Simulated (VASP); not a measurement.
# ZrOs (Pm-3m) in VASP: settings compared

Aim: see how the results for ZrOs move with the level of theory and the settings. Levels: r2SCAN, PBE. Tasks: single point.

Everything below comes from runs of VASP 6.6.1. Logs are shortened: lines on timing, memory, paths and dates and some standing lists are left out, and cuts for length are marked.

### Step 1. The structure

Symmetry: Pm-3m, No. 221, cubic system. Conventional cell: a = 3.263 Å, b = 3.263 Å, c = 3.263 Å, α = 90.00°, β = 90.00°, γ = 90.00°. Around Zr (site symmetry m-3m) lie 8 Os at 2.83 Å. Around Os (site symmetry m-3m) lie 8 Zr at 2.83 Å.

### Step 2. Single point, r2SCAN (functional r2scan, volume scaled by 0.96)

File POSCAR:

```
ZrOs
1.0
    3.2188999994      0.0000000000      0.0000000000
    0.0000000000      3.2188999994      0.0000000000
    0.0000000000      0.0000000000      3.2188999994
Zr Os
1 1
Direct
    0.5000000000      0.5000000000      0.5000000000
    0.0000000000      0.0000000000      0.0000000000
```

File INCAR.step1:

```
SYSTEM = ZrOs
  PREC = Accurate
  ENCUT = 520
  ISMEAR = -1
  SIGMA = 0.05
  LREAL = .False.
  LASPH = .True.
  NELM = 100
  NBANDS = 17
  GGA = PE
  ALGO = Normal
  EDIFF = 1E-4
  LWAVE = .True.
  LCHARG = .False.
```

File INCAR.step2:

```
SYSTEM = ZrOs
  PREC = Accurate
  ENCUT = 520
  EDIFF = 1E-6
  ISMEAR = -1
  SIGMA = 0.05
  LREAL = .False.
  LASPH = .True.
  NELM = 100
  ALGO = Normal
  ISIF = 2
  LWAVE = .False.
  LCHARG = .True.
  METAGGA = R2SCAN
  LMIXTAU = .True.
  LELF = .True.
  LVHAR = .True.
  NBANDS = 17
  ISTART = 1
```

File KPOINTS:

```
regular mesh
0
Gamma
  13 13 13
  0 0 0
```

Potentials or basis: VASP PAW PBE potentials, release 64 (Zr_sv, Os).

Command:

```sh
$ cat potpaw_PBE.64/Zr_sv/POTCAR potpaw_PBE.64/Os/POTCAR > POTCAR
$ cp INCAR.step1 INCAR
$ mpirun -np 1 vasp_std > vasp.out
$ cp INCAR.step2 INCAR
$ mpirun -np 1 vasp_std > vasp.out
```

OUTCAR:

```text
SYSTEM = ZrOs
   PREC = Accurate
   ENCUT = 520
   EDIFF = 1E-6
   ISMEAR = -1
   LREAL = .False.
   LASPH = .True.
   NELM = 100
   ISIF = 2
   METAGGA = R2SCAN
   ISTART = 1

 ion  position               nearest neighbor table
   1  0.500  0.500  0.500-   2 2.79   2 2.79   2 2.79   2 2.79   2 2.79   2 2.79   2 2.79   2 2.79

   2  0.000  0.000  0.000-   1 2.79   1 2.79   1 2.79   1 2.79   1 2.79   1 2.79   1 2.79   1 2.79

  LATTYP: Found a simple cubic cell.
 ALAT       =     3.2188999994

  Lattice vectors:

 A1 = (   3.2188999994,   0.0000000000,   0.0000000000)
 A2 = (   0.0000000000,   3.2188999994,   0.0000000000)
 A3 = (   0.0000000000,   0.0000000000,   3.2188999994)

Analysis of symmetry for initial positions (statically):
=====================================================================
 Subroutine PRICEL returns:
 Original cell was already a primitive cell.

 Routine SETGRP: Setting up the symmetry group for a
 simple cubic supercell.

 Subroutine GETGRP returns: Found 48 space group operations
 (whereof 48 operations were pure point group operations)
 out of a pool of 48 trial point group operations.

The static configuration has the point symmetry O_h .

Analysis of symmetry for dynamics (positions and initial velocities):
=====================================================================
 Subroutine PRICEL returns:
 Original cell was already a primitive cell.

 Routine SETGRP: Setting up the symmetry group for a
 simple cubic supercell.

 Subroutine GETGRP returns: Found 48 space group operations
 (whereof 48 operations were pure point group operations)
 out of a pool of 48 trial point group operations.

The dynamic configuration has the point symmetry O_h .

 Subroutine INISYM returns: Found 48 space group operations
 (whereof 48 operations are pure point group operations),
 and found     1 'primitive' translations

----------------------------------------------------------------------------------------

                                     Primitive cell

  volume of cell :      33.3520

  direct lattice vectors                    reciprocal lattice vectors
     3.218899999  0.000000000  0.000000000     0.310665134  0.000000000  0.000000000
     0.000000000  3.218899999  0.000000000     0.000000000  0.310665134  0.000000000
     0.000000000  0.000000000  3.218899999     0.000000000  0.000000000  0.310665134

  length of vectors
     3.218899999  3.218899999  3.218899999     0.310665134  0.310665134  0.310665134

  position of ions in fractional coordinates (direct lattice)
     0.500000000  0.500000000  0.500000000
     0.000000000  0.000000000  0.000000000

  ion indices of the primitive-cell ions
   primitive index   ion index
                 1           1
                 2           2

----------------------------------------------------------------------------------------

 KPOINTS: regular mesh

Automatic generation of k-mesh.
 Grid dimensions read from file:
 generate k-points for:   13   13   13

 Generating k-lattice:

  Cartesian coordinates                     Fractional coordinates (reciprocal lattice)
     0.023897318  0.000000000  0.000000000     0.076923077  0.000000000  0.000000000
     0.000000000  0.023897318  0.000000000     0.000000000  0.076923077  0.000000000
     0.000000000  0.000000000  0.023897318     0.000000000  0.000000000  0.076923077

  Length of vectors
     0.023897318  0.023897318  0.023897318

  Shift w.r.t. Gamma in fractional coordinates (k-lattice)
     0.000000000  0.000000000  0.000000000

 Subroutine IBZKPT returns following result:
 ===========================================

 Found     84 irreducible k-points:

 Following reciprocal coordinates:
            Coordinates               Weight
  0.000000  0.000000  0.000000      1.000000
  0.076923  0.000000  0.000000      6.000000
  0.153846  0.000000  0.000000      6.000000
  0.230769  0.000000  0.000000      6.000000
  0.307692  0.000000  0.000000      6.000000
  0.384615  0.000000  0.000000      6.000000
[... 16 lines left out ...]
  0.307692  0.307692  0.000000     12.000000
  0.384615  0.307692  0.000000     24.000000
 [... further k-points ...]
   k-points           NKPTS =     84   k-points in BZ     NKDIM =     84   number of bands    NBANDS=     17
   number of dos      NEDOS =    301   number of ions     NIONS =      2
   total plane-waves  NPLWV =  13824
   dimension x,y,z NGX =    24 NGY =   24 NGZ =   24
   dimension x,y,z NGXF=    48 NGYF=   48 NGZF=   48
   ions per type =               1   1
   NGX,Y,Z   is equivalent  to a cutoff of  12.40, 12.40, 12.40 a.u.
   NGXF,Y,Z  is equivalent  to a cutoff of  24.79, 24.79, 24.79 a.u.
 SYSTEM =  ZrOs
   PREC   = accura    normal or accurate (medium, high low for compatibility)
   ISTART =      1    job   : 0-new  1-cont  2-samecut
   ICHARG =      0    charge: 1-file 2-atom 10-const
   ISPIN  =      1    spin polarized calculation?
   LNONCOLLINEAR =      F non collinear calculations
   LSORBIT =      F    spin-orbit coupling
   LASPH  =      T    aspherical Exc in radial PAW
   ENCUT  =  520.0 eV  38.22 Ry    6.18 a.u.   5.99  5.99  5.99*2*pi/ulx,y,z
   NELM   =    100;   NELMIN=  2; NELMDL=  0     # of ELM steps
   EDIFF  = 0.1E-05   stopping-criterion for ELM
   LREAL  =      F    real-space projection
   EDIFFG = 0.1E-04   stopping-criterion for IOM
   NSW    =      0    number of steps for IOM
   IBRION =     -1    ionic relax: 0-MD 1-quasi-New 2-CG
   NFREE  =      0    steps in history (QN), initial steepest desc. (CG)
   ISIF   =      2    stress and relaxation
   ISYM   =      2    0-nonsym 1-usesym 2-fastsym
   POTIM  = 0.5000    time-step for ionic-motion
   TEBEG  =    0.0;   TEEND  =   0.0 temperature during run
   PSTRESS=    0.0 pullay stress
   NELECT =      20.0000    total number of electrons
   NUPDOWN=      -1.0000    fix difference up-down
   EMIN   =  10.00;   EMAX   =-10.00  energy-range for DOS
   EFERMI =   0.00;   METHOD = LEGACY
   ISMEAR =    -1;   SIGMA  =   0.05  broadening in eV -4-tet -1-fermi 0-gaus
   EFERMI_NEDOS =   21; number of points for ismear=-14 and -15
   IALGO  =     38    algorithm
   IMIX   =      4    mixing-type and parameters
     AMIX     =   0.40;   BMIX     =  1.00
     AMIX_MAG =   1.60;   BMIX_MAG =  1.00
  volume/ion in A,a.u.               =      16.68       112.54
  Fermi-wavevector in a.u.,A,eV,Ry     =   1.380524  2.608812 25.930622  1.905847
  Thomas-Fermi vector in A             =   2.505393
   LORBIT       =      0    0 simple, 1 ext, 2 COOP (PROOUT), +10 PAW based schemes
   METAGGA = R2SCAN    functional components
   LHFCALC =     F    Hartree Fock is set to
   AEXX    =    0.0000 exact exchange contribution
   IVDW    =     0    specifies the selected vdW correction
   LEPSILON=     F    determine dielectric tensor
   LRPA    =     F    only Hartree local field effects (RPA)
 non-spin polarized calculation
  energy-cutoff  :      520.00
  volume of cell :       33.35
 maximum number of plane-waves:       916
 NGX is ok and might be reduce to    24
   NGX = 11   NGY = 11   NGZ = 11

 number of electron      20.0000000 magnetization

 Free energy of the ion-electron system (eV)
  ---------------------------------------------------
  ext. energy  EPLUGINS =         0.00000000
  ---------------------------------------------------
  free energy    TOTEN  =       -77.01743095 eV

  energy without entropy =      -77.01318481  energy(sigma->0) =      -77.01530788

 E-fermi :  10.3822     XC(G=0): -13.9520

 val. band max:       10.3360631876   @ k =   0.4615   0.3846   0.0769
 cond. band min:      10.4415066133   @ k =   0.4615   0.1538   0.0000
 fundamental gap:      0.1054434257
 Fermi energy:        10.3821615907

 k-point     1 :       0.0000    0.0000    0.0000
  band No.  band energies     occupation
      1     -40.0720      2.00000
      2     -17.2145      2.00000
      3     -17.2145      2.00000
      4     -17.2145      2.00000
      5       1.7507      2.00000
      6       4.6544      2.00000
[... 9 lines left out ...]
     16      19.0770      0.00000
     17      19.0770      0.00000

 k-point     2 :       0.0769    0.0000    0.0000
  band No.  band energies     occupation
      1     -40.0687      2.00000
      2     -17.2522      2.00000
      3     -17.2133      2.00000
      4     -17.2133      2.00000
      5       1.8936      2.00000
      6       4.7207      2.00000
[... 9 lines left out ...]
     16      18.6642      0.00000
     17      19.8272      0.00000

 k-point     3 :       0.1538    0.0000    0.0000
  band No.  band energies     occupation
      1     -40.0593      2.00000
      2     -17.3556      2.00000
      3     -17.2099      2.00000
      4     -17.2099      2.00000
      5       2.3086      2.00000
      6       4.9167      2.00000
[... 9 lines left out ...]
     16      17.6923      0.00000
     17      21.3467      0.00000

 k-point     4 :       0.2308    0.0000    0.0000
  band No.  band energies     occupation
      1     -40.0460      2.00000
      2     -17.4982      2.00000
      3     -17.2052      2.00000
      4     -17.2052      2.00000
      5       2.9543      2.00000
      6       5.2323      2.00000
[... 9 lines left out ...]
     16      16.6774      0.00000
     17      23.1199      0.00000
[... 343 lines left out ...]
      1     -39.9948      2.00000
      2     -17.7678      2.00000
      3     -17.4185      2.00000
      4     -17.1627      2.00000
      5       4.7985      2.00000
      6       5.7445      2.00000
[... 9 lines left out ...]
     16      16.5892      0.00000
     17      23.2741      0.00000

 k-point    23 :       0.3077    0.3077    0.0000
  band No.  band energies     occupation
      1     -39.9995      2.00000
      2     -17.5977      2.00000
      3     -17.5441      2.00000
      4     -17.1629      2.00000
      5       4.3425      2.00000
      6       5.6331      2.00000
[... 9 lines left out ...]
     16      17.2935      0.00000
     17      21.5331      0.00000

 k-point    24 :       0.3846    0.3077    0.0000
  band No.  band energies     occupation
      1     -39.9900      2.00000
      2     -17.6774      2.00000
      3     -17.5463      2.00000
      4     -17.1520      2.00000
      5       4.4228      2.00000
      6       5.4725      2.00000
[... 9 lines left out ...]
     16      16.7445      0.00000
     17      21.9159      0.00000

 [... further k-points ...]
[... 5 lines left out ...]
  --------------------------------------------------------------------------------------
  -------------------------------------------------------------------------------------
  Total        2.5799679      2.5799679      2.5799679      0.0000000      0.0000000     -0.0000000
  in kB      123.9374163    123.9374163    123.9374163      0.0000000      0.0000000     -0.0000000
  external PRESSURE =     123.9374163 kB  Pullay stress =       0.0000000 kB

 VOLUME and BASIS-vectors are now :
 -----------------------------------------------------------------------------
  energy-cutoff  :      520.00
  volume of cell :       33.35
      direct lattice vectors                 reciprocal lattice vectors
     3.218899999  0.000000000  0.000000000     0.310665134  0.000000000  0.000000000
     0.000000000  3.218899999  0.000000000     0.000000000  0.310665134  0.000000000
     0.000000000  0.000000000  3.218899999     0.000000000  0.000000000  0.310665134

 POSITION                                       TOTAL-FORCE (eV/Angst)
 -----------------------------------------------------------------------------------
      1.60945      1.60945      1.60945         0.000000      0.000000      0.000000
      0.00000      0.00000      0.00000         0.000000      0.000000      0.000000
 -----------------------------------------------------------------------------------
    total drift:                                0.000000     -0.000000     -0.000000

  FREE ENERGIE OF THE ION-ELECTRON SYSTEM (eV)
  ---------------------------------------------------
  free  energy   TOTEN  =       -77.0174309498 eV

  energy  without entropy=      -77.0131848101  energy(sigma->0) =      -77.01530788
```

Wall time 55 s (1 thread of Intel Xeon Platinum 8559C (Emerald Rapids), shared host); peak memory 0.18 GiB.

What came out:

```yaml
Free_energy: -77.0174 eV
Pressure: 12.4 GPa
Band_gap_on_the_k_mesh: none (metal or under the smearing width)
```

Caveat: the PAW data sets were made with another functional, which shifts forces and pressure a little. The run has no spin-orbit coupling, so splittings on Os are missing.

### Step 3. Single point, PBE

File INCAR:

```
SYSTEM = ZrOs
PREC = Accurate
ENCUT = 520
EDIFF = 1E-6
ISMEAR = -1
SIGMA = 0.05
LREAL = .False.
LASPH = .True.
NELM = 100
ALGO = Normal
ISIF = 2
LWAVE = .False.
LCHARG = .False.
GGA = PE
NBANDS = 17
```

File KPOINTS:

```
regular mesh
0
Gamma
  6 6 6
  0 0 0
```

File POSCAR:

```
ZrOs
1.0
    3.2630000000      0.0000000000      0.0000000000
    0.0000000000      3.2630000000      0.0000000000
    0.0000000000      0.0000000000      3.2630000000
Zr Os
1 1
Direct
    0.5000000000      0.5000000000      0.5000000000
    0.0000000000      0.0000000000      0.0000000000
```

Potentials or basis: VASP PAW PBE potentials, release 64 (Zr_sv, Os).

Command:

```sh
$ cat potpaw_PBE.64/Zr_sv/POTCAR potpaw_PBE.64/Os/POTCAR > POTCAR
$ mpirun -np 1 vasp_std > vasp.out
```

OUTCAR:

```text
SYSTEM = ZrOs
   PREC = Accurate
   ENCUT = 520
   EDIFF = 1E-6
   ISMEAR = -1
   LREAL = .False.
   LASPH = .True.
   NELM = 100
   ISIF = 2
   GGA = PE

 ion  position               nearest neighbor table
   1  0.500  0.500  0.500-   2 2.83   2 2.83   2 2.83   2 2.83   2 2.83   2 2.83   2 2.83   2 2.83

   2  0.000  0.000  0.000-   1 2.83   1 2.83   1 2.83   1 2.83   1 2.83   1 2.83   1 2.83   1 2.83

  LATTYP: Found a simple cubic cell.
 ALAT       =     3.2630000000

[... 581 lines left out ...]

------------------------ aborting loop because EDIFF is reached ----------------------------------------

  FORCE on cell =-STRESS in cart. coord.  units (eV):
  Direction    XX          YY          ZZ          XY          YZ          ZX
  --------------------------------------------------------------------------------------
  -------------------------------------------------------------------------------------
  Total        0.8721459      0.8721459      0.8721459     -0.0000000      0.0000000     -0.0000000
  in kB       40.2205973     40.2205973     40.2205973     -0.0000000      0.0000000     -0.0000000
  external PRESSURE =      40.2205973 kB  Pullay stress =       0.0000000 kB

 VOLUME and BASIS-vectors are now :
 -----------------------------------------------------------------------------
  energy-cutoff  :      520.00
  volume of cell :       34.74
      direct lattice vectors                 reciprocal lattice vectors
     3.263000000  0.000000000  0.000000000     0.306466442  0.000000000  0.000000000
     0.000000000  3.263000000  0.000000000     0.000000000  0.306466442  0.000000000
     0.000000000  0.000000000  3.263000000     0.000000000  0.000000000  0.306466442

 POSITION                                       TOTAL-FORCE (eV/Angst)
 -----------------------------------------------------------------------------------
      1.63150      1.63150      1.63150         0.000000      0.000000      0.000000
      0.00000      0.00000      0.00000         0.000000      0.000000      0.000000
 -----------------------------------------------------------------------------------
    total drift:                                0.000000     -0.000000     -0.000000

  FREE ENERGIE OF THE ION-ELECTRON SYSTEM (eV)
  ---------------------------------------------------
  free  energy   TOTEN  =       -20.8282736102 eV

  energy  without entropy=      -20.8197973985  energy(sigma->0) =      -20.82403550
```

Wall time 7.1 s (1 thread of Intel Xeon Platinum 8259CL at 2.50GHz (Skylake/Cascade Lake), shared host); peak memory 0.14 GiB.

Results:

* Free energy: -20.8283 eV
* Pressure: 4.0 GPa
* Band gap on the k mesh: none (metal or under the smearing width)

Levels at points of the mesh, in eV from the Fermi level:
| k point | band 7 | band 8 | band 9 | band 10 | band 11 | band 12 | band 13 | band 14 |
| --- | --- | --- | --- | --- | --- | --- | --- | --- |
| (0.00, 0.00, 0.00) | -5.39 | -1.82 | -1.82 | -1.82 | 1.95 | 1.95 | 5.01 | 5.01 |
| (0.50, 0.00, 0.00) | -3.70 | -1.92 | -1.92 | -1.26 | -0.95 | 0.80 | 0.82 | 0.82 |
| (0.50, 0.50, 0.00) | -3.53 | -3.53 | 0.26 | 0.36 | 1.02 | 1.02 | 2.62 | 4.92 |
| (0.50, 0.50, 0.50) | -3.12 | -2.32 | -2.32 | -2.32 | 0.36 | 0.36 | 3.71 | 5.10 |

### Step 4. Single point, PBE

File INCAR:

```
SYSTEM = ZrOs
  ALGO = Fast
  EDIFF = 1E-6
  ENCUT = 520
  GGA = PE
  ISIF = 2
  ISMEAR = -1
  LASPH = .TRUE.
  LCHARG = .TRUE.
  LELF = .TRUE.
  LREAL = .FALSE.
  LVHAR = .TRUE.
  LWAVE = .FALSE.
  NBANDS = 17
  NELM = 100
  PREC = Accurate
  SIGMA = 0.05
```

File KPOINTS:

```
k-points
0
G
  13 13 13
  0 0 0
```

POSCAR is that of step 3.

Command:

```sh
$ cat potpaw_PBE.64/Zr_sv/POTCAR potpaw_PBE.64/Os/POTCAR > POTCAR
$ mpirun -np 1 vasp_std > vasp.out
```

Wall time 75 s (1 thread of AMD EPYC 7R43 (Zen 3), shared host); peak memory 0.14 GiB.

The run converged. Its results:

```
Free energy            : -20.8921 eV
Pressure               : 3.8 GPa
Band gap on the k mesh : none (metal or under the smearing width)
```

Levels at points of the mesh, in eV from the Fermi level:
| k point | band 7 | band 8 | band 9 | band 10 | band 11 | band 12 | band 13 | band 14 |
| --- | --- | --- | --- | --- | --- | --- | --- | --- |
| (0.00, 0.00, 0.00) | -5.18 | -1.60 | -1.60 | -1.60 | 2.14 | 2.14 | 5.18 | 5.18 |

Spin-orbit coupling is left out, which matters for the levels of Os.

### Step 5. The runs side by side

```tsv
level	cell	k mesh	gap on the mesh (eV)	pressure (GPa)
r2SCAN	functional r2scan, volume scaled by 0.96	13 × 13 × 13	none	12.4
PBE	as given	6 × 6 × 6	none	4.0
PBE	as given	13 × 13 × 13	none	3.8
```

Alike in all rows: task single point; potentials or basis VASP PAW PBE potentials, release 64 (Zr_sv, Os); no spin polarisation; cutoff (eV) 520; smearing fermi-dirac 0.05 eV.

Caveats: the PAW data sets were made with another functional, which shifts forces and pressure a little (some runs).

Total energies depend on the potentials used, so only differences within one code and one set of settings carry meaning.
